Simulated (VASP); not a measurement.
# CaSn: input slips in a relaxation and what they do, part 2 of 2

Aim: see how common mistakes in a VASP relaxation show up, on CaSn. The starting structure is a computed structure from the Materials Project. The first relaxation on each setting starts from this cell expanded by 3 % in volume.

VASP 6.6.1.

Results so far: reference 29.39 Å³ an atom; the cell held fixed (ISIF = 2) 31.35 Å³ an atom.

### 6. Relaxation with a k mesh far too coarse

Level of this step: PBEsol; plane waves and PAW (Sn_d, Ca_sv) (VASP).

A slip made on purpose: a k mesh far too coarse. Against step 2 the input has a 2×2×2 mesh (also changed: NELM, NCORE and KPAR).

File INCAR:

```
SYSTEM = CaSn
PREC = Accurate
ENCUT = 450
EDIFF = 1E-06
NELM = 60
ISMEAR = 1
SIGMA = 0.15
LREAL = .FALSE.
ALGO = Normal
GGA = PS
NBANDS = 30
LORBIT = 11
LWAVE = .FALSE.
LCHARG = .FALSE.
NCORE = 4
IBRION = 2
NSW = 50
ISIF = 3
EDIFFG = -0.004
```

File POSCAR:

```
CaSn
1.0
    2.4376588590     -5.8106222092      0.0000000000
    2.4376588590      5.8106222092      0.0000000000
    0.0000000000      0.0000000000      4.4266105071
Sn Ca
2 2
Direct
    0.5843464000      0.4156536000      0.2500000000
    0.4156536000      0.5843464000      0.7500000000
    0.8666861000      0.1333139000      0.2500000000
    0.1333139000      0.8666861000      0.7500000000
```

File KPOINTS:

```
Automatic mesh
0
Gamma
2 2 2
0 0 0
```

Potentials, in the order of the species: Sn_d and Ca_sv (PBE family, release 64).

The run is started by

```sh
> mpirun -np 4 vasp_std
```

Log:

```text
[banner, memory and clock lines left out]
running    4 mpi-ranks, on    1 nodes
[...]
[... a notice as in an earlier step ...]

 LDA part: xc-table for (Slater+PW92), standard interpolation
 POSCAR, INCAR and KPOINTS ok, starting setup
[...]
entering main loop
       N       E                     dE             d eps       ncg     rms          rms(c)
DAV:   1     0.478962855105E+03    0.47896E+03   -0.22355E+04   360   0.183E+03
DAV:   2     0.350543588380E+02   -0.44391E+03   -0.43449E+03   360   0.508E+02
DAV:   3    -0.119838008868E+02   -0.47038E+02   -0.45639E+02   516   0.164E+02
DAV:   4    -0.150533372943E+02   -0.30695E+01   -0.30390E+01   554   0.360E+01
[...]
DAV:  11    -0.149946269631E+02    0.89042E-06   -0.14590E-05   466   0.315E-02    0.788E-03
DAV:  12    -0.149946282577E+02   -0.12946E-05   -0.16980E-06   330   0.875E-03    0.167E-03
DAV:  13    -0.149946283068E+02   -0.49073E-07   -0.36093E-07   288   0.547E-03
   1 F= -.14994628E+02 E0= -.14994390E+02  d E =-.149946E+02
[... from here on, the cycles between the ionic steps are left out ...]
   2 F= -.15063005E+02 E0= -.15064929E+02  d E =-.683762E-01
   3 F= -.15063034E+02 E0= -.15064974E+02  d E =-.684062E-01
   4 F= -.15068548E+02 E0= -.15070340E+02  d E =-.551387E-02
   5 F= -.15068904E+02 E0= -.15070545E+02  d E =-.586947E-02
   6 F= -.15069715E+02 E0= -.15071367E+02  d E =-.811299E-03
   7 F= -.15070162E+02 E0= -.15071824E+02  d E =-.125778E-02
   8 F= -.15070240E+02 E0= -.15071928E+02  d E =-.133570E-02
   9 F= -.15070335E+02 E0= -.15072009E+02  d E =-.143152E-02
  10 F= -.15070674E+02 E0= -.15072209E+02  d E =-.338157E-03
  11 F= -.15070693E+02 E0= -.15072253E+02  d E =-.357172E-03
  12 F= -.15070688E+02 E0= -.15072241E+02  d E =-.353002E-03
  13 F= -.15070691E+02 E0= -.15072247E+02  d E =-.355252E-03
  14 F= -.15070715E+02 E0= -.15072244E+02  d E =-.246578E-04
  15 F= -.15070715E+02 E0= -.15072238E+02  d E =-.239216E-04
  16 F= -.15070716E+02 E0= -.15072244E+02  d E =-.256608E-04
  17 F= -.15070720E+02 E0= -.15072239E+02  d E =-.403994E-05
 trial-energy change:   -0.000004  1 .order   -0.000005   -0.000010   -0.000001
 step:   1.4267(harm=  1.4267)  dis= 0.00038  next Energy=   -15.070722 (dE=-0.524E-05)
 reached required accuracy - stopping structural energy minimisation
```

Run time: 67 s. Hardware: 4 MPI ranks of AMD EPYC 7R43, shared host; peak memory 0.51 GiB.

Parts of OUTCAR (step 6):

```text
  Total        0.0022262     -0.0024300      0.0003497      0.0000000      0.0000000      0.0000000
  in kB        0.0303033     -0.0330779      0.0047609      0.0000000      0.0000000      0.0000000
  external PRESSURE =       0.0006621 kB  Pullay stress =       0.0000000 kB

 POSITION                                       TOTAL-FORCE (eV/Angst)
 -----------------------------------------------------------------------------------
      2.34394     -0.96906      1.08194         0.000000      0.001648      0.000000
      2.34394      0.96906      3.24582         0.000000     -0.001648     -0.000000
      2.34394     -4.22808      1.08194         0.000000      0.000914      0.000000
      2.34394      4.22808      3.24582         0.000000     -0.000914     -0.000000
 -----------------------------------------------------------------------------------
    total drift:                               -0.000000     -0.000000     -0.000000

  FREE ENERGIE OF THE ION-ELECTRON SYSTEM (eV)
  ---------------------------------------------------
  free  energy   TOTEN  =       -15.0707204323 eV

  energy  without entropy=      -15.0752763327  energy(sigma->0) =      -15.07223907

[... 1 part as in an earlier step ...]

[... 3 further parts left out ...]
[key lines of the parts left out:]
E-fermi :   4.9467
```

Logs of long relaxations may skip ionic steps without a mark.

With a k mesh far too coarse the cell ends at 29.425 Å³ an atom, +0.13 % from the reference, a by -1.2 %, b by +1.3 % and c by +0.0 %.

### 7. All runs side by side

| run | ended | volume (Å³/atom) | change (%) | pressure left (GPa) | core minutes |
| --- | --- | --- | --- | --- | --- |
| reference | converged | 29.387 | - | -0.01 | 71.0 |
| the cell held fixed (ISIF = 2) | converged | 31.35 | 6.68 | -2.32 | 19.4 |
| a functional's name that the tag doesn't take | stopped by VASP | - | - | - | 0.267 |
| too few ionic steps | not converged | - | - | - | 16.3 |
| a k mesh far too coarse | converged | 29.425 | 0.13 | 0.0 | 4.47 |

Core minutes are wall time times ranks, summed over the relaxations behind a row (those for a bulk modulus apart), on shared hosts.

### 8. Summary of results

| Property | Result |
| --- | --- |
| volume of the reference | 29.39 Å³/atom |
| volume against the reference, the cell held fixed (ISIF = 2) | +6.68 % |
| volume against the reference, a k mesh far too coarse | +0.13 % |
| run with a functional's name that the tag doesn't take | stopped by VASP |
| run with too few ionic steps | not converged |

VASP stopped by itself in the run with a functional's name that the tag doesn't take. The run with too few ionic steps didn't converge. Finished, but with signs in the output that stand out against the reference: the cell held fixed (ISIF = 2), with the volume kept at the input's, +6.7 % from the reference (signs: a stress of up to 2.6 GPa). Finished, and of the signs looked for here (warnings, stress, forces, entropy, moments, translations away from zero, imaginary modes) none stands out against the reference by the marks set here, though the cell is off: a k mesh far too coarse, with the volume changed by +0.1 %, a by -1.2 %, b by +1.3 % and c by +0.0 %. The reference was restarted once and the runs with a slip weren't, so their cells may not have settled fully. Further runs on this material are not shown.

[Lines on the potential files, build, host, timing and source positions are cut from VASP's logs without a mark.]

[Logs are printed without paths, hosts, clocks, repeated set-up lines and the standing remarks that a program may print on its own settings, such as how far it seeks lower states.]

[Hosts, paths, dates, database ids (printed as entryN), source tags and the programs' standing remarks are cut or masked in the printed files.]
